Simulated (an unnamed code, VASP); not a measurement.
**SiC (Moissanite 3C): VASP beside the unnamed code**

One calculation is typed for both programs; each brings its own data sets. How far apart do they land? The cell is taken from a series of runs on this material, whose earlier steps may have relaxed, scaled, displaced or heated it; both programs get it as it stands.

Method: plane waves, with VASP 6.6.1 beside it; PBE, in the unnamed code.

### 1. The starting structure

It takes space group F-43m (No. 216, cubic). Conventional cell: a = 4.335 Å, b = 4.335 Å, c = 4.335 Å, α = 90.00°, β = 90.00°, γ = 90.00°. Nearest to Si lie 4 C at 1.88 Å. Nearest to C lie 4 Si at 1.88 Å. Farther neighbours are not listed.

As a file:

```cif
data_structure
_symmetry_space_group_name_H-M 'P 1'
_symmetry_Int_Tables_number 1
_cell_length_a 3.0657
_cell_length_b 3.0657
_cell_length_c 3.0657
_cell_angle_alpha 60.000
_cell_angle_beta 60.000
_cell_angle_gamma 60.000
_cell_volume 20.37
loop_
_atom_site_label
_atom_site_type_symbol
_atom_site_fract_x
_atom_site_fract_y
_atom_site_fract_z
_atom_site_occupancy
Si1 Si 0.00000 0.00000 0.00000 1
C2 C 0.25000 0.25000 0.25000 1
```

### 2. The unnamed code: zone-centre phonons, PBE

The unnamed code runs on its default PAW (the set named soft_2) files.

Second derivatives magnify differences that forces hide, and they need a tight electronic threshold.

input.yaml reads:

```yaml
crystal:
  lattice:
    - [0.0, 2.1677462031, 2.1677462031]
    - [2.1677462031, 0.0, 2.1677462031]
    - [2.1677462031, 2.1677462031, 0.0]
  atoms:
    - { symbol: Si, position: [0.0, 0.0, 0.0] }
    - { symbol: C, position: [0.25, 0.25, 0.25] }
kpoints:
  mp_grid: { grid: [12, 12, 12] }
hamiltonian:
  xc: pbe
scf:
  occupations: { method: fixed }
output:
  eigenvalues: true
phonons:
  method: dfpt
  dielectric: true
  rigid_motions: translations
  qmesh: [4, 4, 4]
  temperatures: { t_max: 1000, t_step: 50 }
  qpath:
    path:
      - [[0.0, 0.0, 0.0], [-0.5, -0.5, 0.0], [-0.375, -0.375, 0.25]]
      - [[-0.375, 0.0, 0.375], [0.0, 0.0, 0.0], [0.0, 0.0, 0.5], [-0.5, -0.25, 0.25], [-0.5, -0.5, 0.0]]
    npoints: 10
```

Launch:

```console
> dft run input.yaml --threads 2 --pin off --max-ram 5120MiB --backend cpu --events-out ev --progress --plain --runs-dir out
```

Numbers of over 12 decimals in the logs are rounded to 6 here.

Log:

```text
Warning: phonons: the dynamical matrix that this run interpolates holds no multipole term above the dipole-dipole one, and a site of this crystal is no centre of inversion, so its interpolated transverse optical and acoustic branches and sound speeds can stay off near Gamma, and the density of states and the thermodynamics with them. What a run solves at a wave vector of phonons.qpoints, Gamma apart, where the deck admits one, is free of this, and under fd what a larger phonons.supercell samples
Engine: dft, aarch64-unknown-linux-gnu
Pseudopotentials: kind: paw
Pseudopotential: Si, paw, valence charge 4, recommended cutoff 420 eV (normal), Si.paw
Pseudopotential: C, paw, valence charge 4, recommended cutoff 420 eV (normal), C.paw
Functional definition: PBE
  parameter kappa = 0.804
  parameter beta = 0.066725
  exchange = pbe_x(kappa = kappa, mu = beta*pi^2/3)
  correlation = pbe_c(beta = beta)
Crystal: 2 atoms, lattice volume = 20.373 Å³
Basis set: ecut = 420 eV, 411 PW (Γ), exchange–correlation on 48×48×48 points (8 copies of the dense FFT grid, shifted against one another)
Bands: 8, of which v1, the nominal top of the filled ones, is band 4 counted from 1 (3 counted from 0)
Symmetry: 24 space group operations
k-points: 280 of 1728 (irreducible under 4 space group operations, time reversal used)
Non-local potential: Si, projectors of the file, l = 0: 2, l = 1: 2, l = 2: 2
Non-local potential: C, projectors of the file, l = 0: 2, l = 1: 2, l = 2: 1
PAW form: soft (Blöchl's): semilocal exchange-correlation on the pseudo side does not see the compensation charge
PAW one-centre angular grid: Si, 110 points (default); XC on 64 Gauss nodes
PAW one-centre angular grid: C, 110 points (default); XC on 64 Gauss nodes
Initial density: superposition of atomic densities (neutral atoms: chi_scale 0, normalization atom), corrected by the library's trained network
Initial wavefunctions: pseudopotential atomic-orbital guess
Functional: x = pbe(κ = 0.804, μ = 0.219515), c = pbe(β = 0.066725)
SCF iter   1: F=—  HF=-887.147032 eV  |F-HF|=—  |Δ(HF+E_count)|=         —  Δρ=2.12e-3  dr2=9.00e-4  ethr=1.77e-3  ⟨swp⟩=4.8  Hψ=15807  notcnv=0  defer=463
preconditioner: auto → none  [insulator: Δε(μ)=1.324 eV  Ē_g=14.183 eV  n_scr=0 (ndim 8)  ℏωp=23.3 eV  f_vac=0.000  ε∞_Penn≈3.7]
SCF iter   2: F=—  HF=-887.147031 eV  |F-HF|=—  |Δ(HF+E_count)|=   1.18e-6  Δρ=7.90e-4  dr2=7.22e-5  ethr=1.13e-5  ⟨swp⟩=2.5  Hψ=5879  notcnv=0  defer=548
SCF iter   3: F=—  HF=-887.147045 eV  |F-HF|=—  |Δ(HF+E_count)|=   1.41e-5  Δρ=3.55e-4  dr2=6.12e-6  ethr=9.02e-7  ⟨swp⟩=2.7  Hψ=3347  notcnv=0  defer=366
SCF iter   4: F=—  HF=-887.147069 eV  |F-HF|=—  |Δ(HF+E_count)|=   2.48e-5  Δρ=3.84e-5  dr2=2.34e-7  ethr=7.66e-8  ⟨swp⟩=2.1  Hψ=3416  notcnv=0  defer=43
SCF iter   5: F=—  HF=-887.147069 eV  |F-HF|=—  |Δ(HF+E_count)|=   2.71e-7  Δρ=2.80e-6  dr2=8.96e-10  ethr=2.93e-9  ⟨swp⟩=2.1  Hψ=3336  notcnv=0
SCF iter   6: F=-887.147069 eV  HF=-887.147069 eV  |F-HF|=3.72e-11  |Δ(HF+E_count)|=   1.47e-9  Δρ=3.55e-7  dr2=1.28e-11  ethr=1.25e-12  ⟨swp⟩=7.0  Hψ=12842  notcnv=0
SCF 1 converged in 6 iterations: F = -887.147069 eV  dr2 = 1.28e-11
  greatest PAW one-centre occupation: 0.647 electrons in one spin orbital (limit 2), on the C atom at site 1 (counted from 0), in its partial waves of l = 0
NSCF: frozen V_eff on 1 k-points
DFPT response loops at Γ: preconditioner auto → none (the input reference at scf.mixing.eps_inf says where Resta's filter doesn't serve); β = 0.50; Broyden in place of MSR1
── the response to a field inside a basis, on 12×12×12 k-points: an SCF that follows is theirs, and a resumed run solves both again ──
Bands: 5, of which v1, the nominal top of the filled ones, is band 4 counted from 1 (3 counted from 0)
k-points: 182 of 1728 (irreducible under 6 space group operations, time reversal used)
Initial density: handed on by an earlier stage of this run
Initial wavefunctions: pseudopotential atomic-orbital guess (no wavefunctions were taken with the density)
Eigensolver: Dense (182 Hₖ)
SCF iter   1: F=—  HF=-887.148205 eV  |F-HF|=—  |Δ(HF+E_count)|=         —  Δρ=3.80e-4  dr2=4.45e-6  ethr=1.00e-1
preconditioner: auto → none  [insulator: Δε(μ)=1.507 eV  Ē_g=10.783 eV  n_scr=0 (ndim 8)  ℏωp=23.3 eV  f_vac=0.000  ε∞_Penn≈5.7]
SCF iter   2: F=—  HF=-887.148211 eV  |F-HF|=—  |Δ(HF+E_count)|=   5.34e-6  Δρ=1.89e-4  dr2=1.05e-6  ethr=5.57e-8
SCF iter   3: F=—  HF=-887.148213 eV  |F-HF|=—  |Δ(HF+E_count)|=   2.05e-6  Δρ=4.32e-5  dr2=2.01e-7  ethr=1.31e-8
SCF iter   4: F=-887.148213 eV  HF=-887.148213 eV  |F-HF|=4.91e-10  |Δ(HF+E_count)|=   9.00e-9  Δρ=3.59e-6  dr2=8.77e-10  ethr=2.51e-9
SCF 1 converged in 4 iterations: F = -887.148213 eV  dr2 = 8.77e-10
DFPT response loops at Γ: mixed as the last ones told, above
NSCF: frozen V_eff on 72 k-points
NSCF: frozen V_eff on 1872 k-points
DFPT response loops at q = (0, 0, 0.25) (fractional): mixed as the last ones told, above
NSCF: frozen V_eff on 952 k-points
[...]
Internal energy: -887.147069 eV  (E = F + TS)
E sigma→0 (E₀):  -887.147069 eV
Fermi energy:    9.676042 eV
--- Per-component energies (eV) ---
  E_band       = 29.943493
  E_kinetic    = 136.571958
  E_local      = -103.463156  (includes V_loc(G=0)·N_el)
  E_nonlocal   = 52.050158
  E_hartree    = 31.904818
  E_xc         = -105.783172
  E_vxc        = -109.733966  (∫ρ·V_xc dr)
  E_paw        = -612.165463  (= ΣΔE_a)
  E_vpaw       = -9.291139  (= ΣTr[D̂ρ^β])
  E_aug_tail   = 0.000015  (compensation charges beyond the density's cutoff)
  E_ewald      = -286.262228
  E_smearing   = -0.000000  (= −TS)
  E_closure    = -0.000000  (closes the sum)
  Σ components = -887.147069   (vs F -887.147069, Δ=0.00e0)
--- Band table (eV; the first three rows and the last of 280) ---
  k-point 0: bands = ["-5.8503", "9.6760", "9.6760", "9.6760", "16.0712", "17.0945", "17.0945", "17.0945"]
  k-point 1: bands = ["-5.7127", "8.9486", "9.5811", "9.5811", "16.2992", "17.2585", "17.2718", "17.2718"]
  k-point 2: bands = ["-5.3042", "7.2952", "9.3457", "9.3457", "16.1526", "17.6134", "17.6134", "18.1656"]
  k-point 279: bands = ["-0.5191", "2.6316", "4.6184", "4.9317", "14.9060", "19.2408", "19.3014", "19.5179"]
--- Phonons (Γ-DFPT): 2 representative perturbations + reference, on 280 of 1728 k-points (Σ response iterations 6) ---
  k mesh reduced under 4 symmetry operations, with k and −k counted as one. Each operation leaves every solved perturbation unchanged. A smaller set is not considered because the run solves the response to a homogeneous field
  ASR residual: 1.245e-4 → 0.000e0 eV/Å²; symmetrization residual: 3.098e-7 eV/Å²
  ASR residual per site (eV/Å²): 3.33e-5 1.24e-4
  Γ frequencies (cm⁻¹): 0.00 0.00 0.00 801.89 801.89 801.89
  ε∞ (high-frequency dielectric tensor):
        6.920458     0.000000     0.000000
        0.000000     6.920458     0.000000
        0.000000     0.000000     6.920458
  ε⁰ (static dielectric tensor: ions relaxed, cell fixed):
       10.233815    -0.000000     0.000000
       -0.000000    10.233815     0.000000
        0.000000     0.000000    10.233815
  ε⁰ − ε∞ (ionic part):
        3.313357    -0.000000    -0.000000
       -0.000000     3.313357    -0.000000
       -0.000000    -0.000000     3.313357
  softest optical mode at Γ: 801.89 cm⁻¹; the repairs (sum rule, projections) moved no ω² at Γ by more than (1.69 cm⁻¹)²
  Born effective charges Z* (e; rows j = field, columns β = displacement):
    site 0:
         2.72422   -0.00000   -0.00000
        -0.00000    2.72422    0.00000
         0.00000    0.00000    2.72422
    site 1:
        -2.72422    0.00000    0.00000
         0.00000   -2.72422   -0.00000
        -0.00000   -0.00000   -2.72422
  Z* charge neutrality: 1.162e-3 e pre-enforcement
  solved inside a basis spanned on kpoints, on 12×12×12 k-points, its susceptibility summed on 16×16×16: ε∞ is read to err by 2.0e-2, Z* by 9.8e-3 e (field_mesh: kpoints solves on kpoints); Z* is corrected for what the basis lacks
  optical modes at Γ without the LO–TO term, one row a degenerate level:
      ω (cm⁻¹)  modes    IR ((D/Å)²/amu)
        801.89      3            61.0543
  optical modes at Γ + LO–TO along q̂ = [1.0000, 0.0000, 0.0000]:
      ω (cm⁻¹)  modes    IR ((D/Å)²/amu)
        801.89      2            40.7029
        975.14      1            20.3514
  optical modes at Γ + LO–TO along q̂ = [0.0000, 1.0000, 0.0000]:
      ω (cm⁻¹)  modes    IR ((D/Å)²/amu)
        801.89      2            40.7029
        975.14      1            20.3514
  optical modes at Γ + LO–TO along q̂ = [0.0000, 0.0000, 1.0000]:
      ω (cm⁻¹)  modes    IR ((D/Å)²/amu)
        801.89      2            40.7029
        975.14      1            20.3514
--- Phonons (arbitrary-q DFPT): 8 irreducible q on the 4×4×4 mesh ---
  q = [0.0000, 0.0000, 0.0000] (star 1, of the zone-centre solve; hermiticity 3.11e-8, symmetrization 8.93e-16): 0.00 0.00 0.00 801.89 801.89 801.89
  q = [0.0000, 0.0000, 0.2500] (star 8, 2 solved perturbations on 936 of 1728 k-point pairs; hermiticity 1.71e-8, symmetrization 7.64e-15): 195.06 195.06 408.99 788.69 788.69 926.82
  q = [0.0000, 0.0000, -0.5000] (star 4, 2 solved perturbations on 476 of 1728 k-point pairs; hermiticity 1.70e-8, symmetrization 5.59e-15): 257.51 257.51 617.85 777.66 777.66 842.32
  q = [0.0000, 0.2500, 0.2500] (star 6, 4 solved perturbations in 1608 linear systems a pass and spin channel, the states on 510 of 1728 k-point pairs; hermiticity 1.39e-8, symmetrization 4.67e-15): 274.16 274.16 405.15 787.40 787.40 930.34
  q = [0.0000, 0.2500, -0.5000] (star 24, 4 solved perturbations in 5328 linear systems a pass and spin channel, the states on 1728 of 1728 k-point pairs; hermiticity 9.77e-9, symmetrization 3.21e-15): 324.95 402.74 546.57 774.41 781.08 866.35
  q = [0.0000, 0.2500, -0.2500] (star 12, 4 solved perturbations in 2892 linear systems a pass and spin channel, the states on 936 of 1728 k-point pairs; hermiticity 1.27e-8, symmetrization 9.48e-15): 285.80 396.73 492.00 770.49 791.78 883.83
  q = [0.0000, -0.5000, -0.5000] (star 3, 4 solved perturbations in 886 linear systems a pass and spin channel, the states on 280 of 1728 k-point pairs; hermiticity 7.34e-9, symmetrization 4.63e-15): 361.37 361.37 637.90 774.45 774.45 832.29
  q = [0.2500, -0.5000, -0.2500] (star 6, 4 solved perturbations in 1544 linear systems a pass and spin channel, the states on 510 of 1728 k-point pairs; hermiticity 4.42e-9, symmetrization 5.16e-15): 399.00 458.62 541.75 747.59 785.16 864.41
  sum rule: each row above includes the acoustic sum rule's correction from the zone centre's row sums; it moved no ω² by more than (1.68 cm⁻¹)²
  mesh force constants: q→R imaginary residual 1.27e-18; ASR residual 1.245e-4 → 0.000e0 eV/Å²; symmetrization residual 2.132e-14 eV/Å²
  interpolated dispersion: 63 rows × 6 modes
  density of states and harmonic sums: on the 24×24×24 q-mesh, interpolated from the force constants of a 4×4×4 supercell (with the dipole–dipole term)
  largest difference from the sums on the solved wave vectors: F 6.75e-3 eV, S 1.08e-5 and C_V 3.96e-6 eV/K
  zero-point energy: 0.223150 eV/cell   skipped modes (ω ≤ 0): 3   left out of the sums: 3.62e-5 of the cell's modes: C_V's classical limit lies that fraction below 3 k_B per atom; for a crystal, a wire or a layer, F and S can be off by more, and a phonons.interpolated_qmesh denser along its periods is the remedy for the sampling
[key lines of the parts left out:]
SCF converged after 6 iterations
Free energy (F): -887.147069 eV
```

Wall time 91 s (2 threads of Arm Neoverse V2, shared host).

(Continued in part 2 of 2.)

[Lines on the potential files, build, host, timing and source positions are cut from VASP's logs without a mark.]

[Logs are printed without paths, hosts, clocks, repeated set-up lines and the standing remarks that a program may print on its own settings, such as how far it seeks lower states.]

[Hosts, paths, dates, database ids (printed as entryN), source tags and the programs' standing remarks are cut or masked in the printed files.]

[VASP runs that did not converge can be left out without a line of their own.]
